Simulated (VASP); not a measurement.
# MoPt (Pmma) in VASP: notebook

The runs below take MoPt through single point, with PBEsol.

Program: VASP 6.6.1. These are calculated values, not measurements. Logs are shortened: lines on timing, memory, paths and dates and some standing lists are left out, and cuts for length are marked.

## (1) The cell of the first run

It takes space group Pmma (No. 51, orthorhombic). The conventional cell has a = 4.455 Å, b = 2.719 Å, c = 4.912 Å, α = 90.00°, β = 90.00°, γ = 90.00°. Mo (site symmetry mm2) has 4 Mo at 2.72 to 2.75 Å and 8 Pt at 2.74 to 2.81 Å within 3.6 Å. Pt (site symmetry mm2) has 4 Pt at 2.72 to 2.75 Å and 8 Mo at 2.74 to 2.81 Å within 3.6 Å.

## (2) Single point, PBEsol

The input, INCAR:

```
SYSTEM = MoPt
ALGO = Normal ; EDIFF = 1E-7
ENCUT = 520 ; GGA = PS
ISIF = 2 ; ISMEAR = -1
LASPH = .TRUE. ; LCHARG = .TRUE.
LELF = .TRUE. ; LREAL = .FALSE.
LVHAR = .TRUE. ; LWAVE = .FALSE.
NBANDS = 32 ; NELM = 60
PREC = Accurate ; SIGMA = 0.05
```

The input, KPOINTS:

```
k-points
0
G
  8 13 7
  0 0 0
```

The input, POSCAR:

```
MoPt
1.0
    4.4550220641      0.0000000000      0.0000000000
    0.0000000000      2.7190175902      0.0000000000
    0.0000000000      0.0000000000      4.9124128133
Mo Pt
2 2
Direct
    0.2500000000      0.0000000000      0.1641977117
    0.7500000000      0.0000000000      0.8358022883
    0.2500000000      0.5000000000      0.6645253549
    0.7500000000      0.5000000000      0.3354746451
```

Potentials or basis: VASP PAW PBE potentials, release 64 (Mo_sv, Pt).

Run with:

```sh
> cat potpaw_PBE.64/Mo_sv/POTCAR potpaw_PBE.64/Pt/POTCAR > POTCAR
> mpirun -np 1 vasp_std > vasp.out
```

OUTCAR:

```text
SYSTEM = MoPt
   EDIFF = 1E-7
   ENCUT = 520
   GGA = PS
   ISIF = 2
   ISMEAR = -1
   LASPH = .TRUE.
   LREAL = .FALSE.
   NELM = 60
   PREC = Accurate

 ion  position               nearest neighbor table
   1  0.250  0.000  0.164-   4 2.74   4 2.74   4 2.74   4 2.74   2 2.75   2 2.75   3 2.81   3 2.81
                             3 2.81   3 2.81
   2  0.750  0.000  0.836-   3 2.74   3 2.74   3 2.74   3 2.74   1 2.75   1 2.75   4 2.81   4 2.81
                             4 2.81   4 2.81
   3  0.250  0.500  0.665-   2 2.74   2 2.74   2 2.74   2 2.74   4 2.75   4 2.75   1 2.81   1 2.81
                             1 2.81   1 2.81
   4  0.750  0.500  0.335-   1 2.74   1 2.74   1 2.74   1 2.74   3 2.75   3 2.75   2 2.81   2 2.81
                             2 2.81   2 2.81

  LATTYP: Found a simple orthorhombic cell.
 ALAT       =     2.7190175902
 B/A-ratio  =     1.6384675407
 C/A-ratio  =     1.8066866618

  Lattice vectors:

 A1 = (   0.0000000000,  -2.7190175902,   0.0000000000)
 A2 = (   4.4550220641,   0.0000000000,   0.0000000000)
 A3 = (   0.0000000000,   0.0000000000,   4.9124128133)

Analysis of symmetry for initial positions (statically):
=====================================================================
 Subroutine PRICEL returns:
 Original cell was already a primitive cell.

 Routine SETGRP: Setting up the symmetry group for a
 simple orthorhombic supercell.

 Subroutine GETGRP returns: Found  8 space group operations
 (whereof  4 operations were pure point group operations)
 out of a pool of  8 trial point group operations.

The static configuration has the point symmetry C_2h.
 The point group associated with its full space group is D_2h.

Analysis of symmetry for dynamics (positions and initial velocities):
=====================================================================
 Subroutine PRICEL returns:
 Original cell was already a primitive cell.

 Routine SETGRP: Setting up the symmetry group for a
 simple orthorhombic supercell.

 Subroutine GETGRP returns: Found  8 space group operations
 (whereof  4 operations were pure point group operations)
 out of a pool of  8 trial point group operations.

The dynamic configuration has the point symmetry C_2h.
 The point group associated with its full space group is D_2h.

 Subroutine INISYM returns: Found  8 space group operations
 (whereof  4 operations are pure point group operations),
 and found     1 'primitive' translations

----------------------------------------------------------------------------------------

                                     Primitive cell

  volume of cell :      59.5054

  direct lattice vectors                    reciprocal lattice vectors
     4.455022064  0.000000000  0.000000000     0.224465779  0.000000000  0.000000000
     0.000000000  2.719017590  0.000000000     0.000000000  0.367779894  0.000000000
     0.000000000  0.000000000  4.912412813     0.000000000  0.000000000  0.203565954

  length of vectors
     4.455022064  2.719017590  4.912412813     0.224465779  0.367779894  0.203565954

  position of ions in fractional coordinates (direct lattice)
     0.250000000  0.000000000  0.164197712
     0.750000000  0.000000000  0.835802288
     0.250000000  0.500000000  0.664525355
     0.750000000  0.500000000  0.335474645

  ion indices of the primitive-cell ions
   primitive index   ion index
                 1           1
                 2           2
                 3           3
                 4           4

----------------------------------------------------------------------------------------

 KPOINTS: k-points

Automatic generation of k-mesh.
 Grid dimensions read from file:
 generate k-points for:    8   13    7

 Generating k-lattice:

  Cartesian coordinates                     Fractional coordinates (reciprocal lattice)
     0.028058222  0.000000000  0.000000000     0.125000000  0.000000000  0.000000000
     0.000000000  0.028290761  0.000000000     0.000000000  0.076923077  0.000000000
     0.000000000  0.000000000  0.029080851     0.000000000  0.000000000  0.142857143

  Length of vectors
     0.028058222  0.028290761  0.029080851

  Shift w.r.t. Gamma in fractional coordinates (k-lattice)
     0.000000000  0.000000000  0.000000000

 Subroutine IBZKPT returns following result:
 ===========================================

 Found    140 irreducible k-points:

 Following reciprocal coordinates:
            Coordinates               Weight
  0.000000  0.000000  0.000000      1.000000
  0.125000  0.000000  0.000000      2.000000
  0.250000  0.000000  0.000000      2.000000
  0.375000  0.000000  0.000000      2.000000
  0.500000  0.000000  0.000000      1.000000
  0.000000  0.076923  0.000000      2.000000
[... 16 lines left out ...]
  0.250000  0.307692  0.000000      4.000000
  0.375000  0.307692  0.000000      4.000000
 [... further k-points ...]
   k-points           NKPTS =    140   k-points in BZ     NKDIM =    140   number of bands    NBANDS=     32
   number of dos      NEDOS =    301   number of ions     NIONS =      4
   total plane-waves  NPLWV =  28800
   dimension x,y,z NGX =    36 NGY =   20 NGZ =   40
   dimension x,y,z NGXF=    72 NGYF=   40 NGZF=   80
   ions per type =               2   2
   NGX,Y,Z   is equivalent  to a cutoff of  13.43, 12.23, 13.54 a.u.
   NGXF,Y,Z  is equivalent  to a cutoff of  26.87, 24.46, 27.07 a.u.
 SYSTEM =  MoPt
   PREC   = accura    normal or accurate (medium, high low for compatibility)
   ISTART =      0    job   : 0-new  1-cont  2-samecut
   ICHARG =      2    charge: 1-file 2-atom 10-const
   ISPIN  =      1    spin polarized calculation?
   LNONCOLLINEAR =      F non collinear calculations
   LSORBIT =      F    spin-orbit coupling
   LASPH  =      T    aspherical Exc in radial PAW
   ENCUT  =  520.0 eV  38.22 Ry    6.18 a.u.   8.28  5.06  9.13*2*pi/ulx,y,z
   NELM   =     60;   NELMIN=  2; NELMDL= -5     # of ELM steps
   EDIFF  = 0.1E-06   stopping-criterion for ELM
   LREAL  =      F    real-space projection
   EDIFFG = 0.1E-05   stopping-criterion for IOM
   NSW    =      0    number of steps for IOM
   IBRION =     -1    ionic relax: 0-MD 1-quasi-New 2-CG
   NFREE  =      0    steps in history (QN), initial steepest desc. (CG)
   ISIF   =      2    stress and relaxation
   ISYM   =      2    0-nonsym 1-usesym 2-fastsym
   POTIM  = 0.5000    time-step for ionic-motion
   TEBEG  =    0.0;   TEEND  =   0.0 temperature during run
   PSTRESS=    0.0 pullay stress
   NELECT =      48.0000    total number of electrons
   NUPDOWN=      -1.0000    fix difference up-down
   EMIN   =  10.00;   EMAX   =-10.00  energy-range for DOS
   EFERMI =   0.00;   METHOD = LEGACY
   ISMEAR =    -1;   SIGMA  =   0.05  broadening in eV -4-tet -1-fermi 0-gaus
   EFERMI_NEDOS =   21; number of points for ismear=-14 and -15
   IALGO  =     38    algorithm
   IMIX   =      4    mixing-type and parameters
     AMIX     =   0.40;   BMIX     =  1.00
     AMIX_MAG =   1.60;   BMIX_MAG =  1.00
  volume/ion in A,a.u.               =      14.88       100.39
  Fermi-wavevector in a.u.,A,eV,Ry     =   1.523946  2.879841 31.598338  2.322412
  Thomas-Fermi vector in A             =   2.632320
   LORBIT       =      0    0 simple, 1 ext, 2 COOP (PROOUT), +10 PAW based schemes
   GGA     = PS    functional components
   LHFCALC =     F    Hartree Fock is set to
   AEXX    =    0.0000 exact exchange contribution
   IVDW    =     0    specifies the selected vdW correction
   LEPSILON=     F    determine dielectric tensor
   LRPA    =     F    only Hartree local field effects (RPA)
 non-spin polarized calculation
  energy-cutoff  :      520.00
  volume of cell :       59.51
 maximum number of plane-waves:      1620
 NGX is ok and might be reduce to    36
   NGX = 17   NGY = 11   NGZ = 19

 number of electron      47.9999993 magnetization

 Free energy of the ion-electron system (eV)
  ---------------------------------------------------
  ext. energy  EPLUGINS =         0.00000000
  ---------------------------------------------------
  free energy    TOTEN  =       -38.93195850 eV

  energy without entropy =      -38.90583872  energy(sigma->0) =      -38.91889861

 E-fermi :  12.6211     XC(G=0): -13.7692

 val. band max:       12.6207021792   @ k =   0.0000   0.3846   0.1429
 cond. band min:      12.6274995037   @ k =   0.2500   0.3077   0.4286
 fundamental gap:      0.0067973244
 Fermi energy:        12.6210640610

 k-point     1 :       0.0000    0.0000    0.0000
  band No.  band energies     occupation
      1     -48.5401      2.00000
      2     -48.4337      2.00000
      3     -22.8788      2.00000
      4     -22.7740      2.00000
      5     -22.5214      2.00000
      6     -22.3178      2.00000
[... 24 lines left out ...]
     31      16.6176      0.00000
     32      17.7116      0.00000

 k-point     2 :       0.1250    0.0000    0.0000
  band No.  band energies     occupation
      1     -48.5360      2.00000
      2     -48.4377      2.00000
      3     -22.8830      2.00000
      4     -22.7812      2.00000
      5     -22.5066      2.00000
      6     -22.3238      2.00000
[... 24 lines left out ...]
     31      16.3481      0.00000
     32      17.5568      0.00000

 k-point     3 :       0.2500    0.0000    0.0000
  band No.  band energies     occupation
      1     -48.5242      2.00000
      2     -48.4490      2.00000
      3     -22.8881      2.00000
      4     -22.8019      2.00000
      5     -22.4708      2.00000
      6     -22.3400      2.00000
[... 24 lines left out ...]
     31      15.6641      0.00000
     32      17.0961      0.00000

 k-point     4 :       0.3750    0.0000    0.0000
  band No.  band energies     occupation
      1     -48.5067      2.00000
      2     -48.4660      2.00000
      3     -22.8823      2.00000
      4     -22.8317      2.00000
      5     -22.4296      2.00000
      6     -22.3632      2.00000
[... 654 lines left out ...]
     31      18.6210      0.00000
     32      18.8587      0.00000

 k-point    23 :       0.2500    0.3077    0.0000
  band No.  band energies     occupation
      1     -48.4433      2.00000
      2     -48.3702      2.00000
      3     -22.8018      2.00000
      4     -22.7993      2.00000
      5     -22.7260      2.00000
      6     -22.7181      2.00000
[... 24 lines left out ...]
     31      18.6070      0.00000
     32      19.0939      0.00000

 k-point    24 :       0.3750    0.3077    0.0000
  band No.  band energies     occupation
      1     -48.4265      2.00000
      2     -48.3870      2.00000
      3     -22.7961      2.00000
      4     -22.7806      2.00000
      5     -22.7529      2.00000
      6     -22.7352      2.00000
[... 24 lines left out ...]
     31      19.2742      0.00000
     32      19.7951      0.00000

 [... further k-points ...]

------------------------ aborting loop because EDIFF is reached ----------------------------------------

  FORCE on cell =-STRESS in cart. coord.  units (eV):
  Direction    XX          YY          ZZ          XY          YZ          ZX
  --------------------------------------------------------------------------------------
  -------------------------------------------------------------------------------------
  Total       -0.0001732     -0.0053677     -0.0024590      0.0000000      0.0000000     -0.0000000
  in kB       -0.0046623     -0.1445237     -0.0662095      0.0000000      0.0000000     -0.0000000
  external PRESSURE =      -0.0717985 kB  Pullay stress =       0.0000000 kB

 VOLUME and BASIS-vectors are now :
 -----------------------------------------------------------------------------
  energy-cutoff  :      520.00
  volume of cell :       59.51
      direct lattice vectors                 reciprocal lattice vectors
     4.455022064  0.000000000  0.000000000     0.224465779  0.000000000  0.000000000
     0.000000000  2.719017590  0.000000000     0.000000000  0.367779894  0.000000000
     0.000000000  0.000000000  4.912412813     0.000000000  0.000000000  0.203565954

 POSITION                                       TOTAL-FORCE (eV/Angst)
 -----------------------------------------------------------------------------------
      1.11376      0.00000      0.80661         0.000000      0.000000      0.008564
      3.34127      0.00000      4.10581        -0.000000      0.000000     -0.008564
      1.11376      1.35951      3.26442        -0.000000     -0.000000     -0.005334
      3.34127      1.35951      1.64799        -0.000000      0.000000      0.005334
 -----------------------------------------------------------------------------------
    total drift:                                0.000000     -0.000000     -0.000000

  FREE ENERGIE OF THE ION-ELECTRON SYSTEM (eV)
  ---------------------------------------------------
  free  energy   TOTEN  =       -38.9319584963 eV

  energy  without entropy=      -38.9058387171  energy(sigma->0) =      -38.91889861
```

Run time: 4.4 min. Hardware: 1 thread of Intel Xeon 8259CL, shared host; peak memory 0.35 GiB.

Results:

```
Free energy            : -38.9320 eV
Pressure               : 0.0 GPa
Largest force          : 0.009 eV/Å
Band gap on the k mesh : zero (bands 24 and 25 overlap by 2.15 eV)
```

Forces on the atoms (eV/Å):
```
Mo   0.000  0.000  0.009
Mo   0.000  0.000 -0.009
Pt   0.000  0.000 -0.005
Pt   0.000  0.000  0.005
```

Levels at points of the mesh, in eV from the Fermi level:
```tsv
k point	band 20	band 21	band 22	band 23	band 24	band 25	band 26	band 27	band 28	band 29
(0.00, 0.00, 0.00)	-2.36	-2.34	-1.83	-1.78	-1.38	0.26	1.58	1.82	2.08	2.64
(0.50, 0.00, 0.00)	-2.59	-2.24	-2.24	-0.27	-0.27	0.48	0.48	1.53	1.53	2.57
```

Caveat: the PAW data sets were made with another functional, which shifts forces and pressure a little; spin-orbit coupling is left out, which moves the levels of the heavy elements.

## (3) Single point, PBEsol

The input, INCAR:

```
SYSTEM = MoPt
  ALGO = Normal
  EDIFF = 1E-7
  ENCUT = 520
  GGA = PS
  ISIF = 2
  ISMEAR = -1
  LASPH = .TRUE.
  LCHARG = .FALSE.
  LREAL = .FALSE.
  LWAVE = .FALSE.
  NBANDS = 32
  NELM = 60
  PREC = Accurate
  SIGMA = 0.05
```

KPOINTS is that of step 2.

POSCAR, as its differences from that of step 2:

```diff
@@ -8,4 +8,4 @@
 Direct
-    0.2500000000      0.0000000000      0.1641977117
-    0.7500000000      0.0000000000      0.8358022883
+    0.2500000000      0.0000000000      0.1641977116
+    0.7500000000      0.0000000000      0.8358022884
     0.2500000000      0.5000000000      0.6645253549
```

Potentials or basis: VASP PAW PBE potentials, release 64 (Mo_sv, Pt).

Run with:

```sh
> cat potpaw_PBE.64/Mo_sv/POTCAR potpaw_PBE.64/Pt/POTCAR > POTCAR
> mpirun -np 1 vasp_std > vasp.out
```

Wall time 4.1 min (1 thread of Intel Xeon 8259CL, shared host); peak memory 0.35 GiB.

The run converged. Its results:

```yaml
Free_energy: -38.9320 eV
Pressure: 0.0 GPa
Largest_force: 0.009 eV/Å
Band_gap_on_the_k_mesh: zero (bands 24 and 25 overlap by 2.15 eV)
```

Forces in eV/Å, atoms in the order of the input:
```
Mo   0.000  0.000  0.009
Mo   0.000  0.000 -0.009
Pt   0.000  0.000 -0.005
Pt   0.000  0.000  0.005
```

Levels at points of the mesh, in eV from the Fermi level:
| k point | band 21 | band 22 | band 23 | band 24 | band 25 | band 26 | band 27 | band 28 |
| --- | --- | --- | --- | --- | --- | --- | --- | --- |
| (0.00, 0.00, 0.00) | -2.34 | -1.83 | -1.78 | -1.38 | 0.26 | 1.58 | 1.82 | 2.08 |
| (0.50, 0.00, 0.00) | -2.24 | -2.24 | -0.27 | -0.27 | 0.48 | 0.48 | 1.53 | 1.53 |

Caveat: the PAW data sets were made with another functional, which shifts forces and pressure a little; spin-orbit coupling is left out, which moves the levels of the heavy elements.
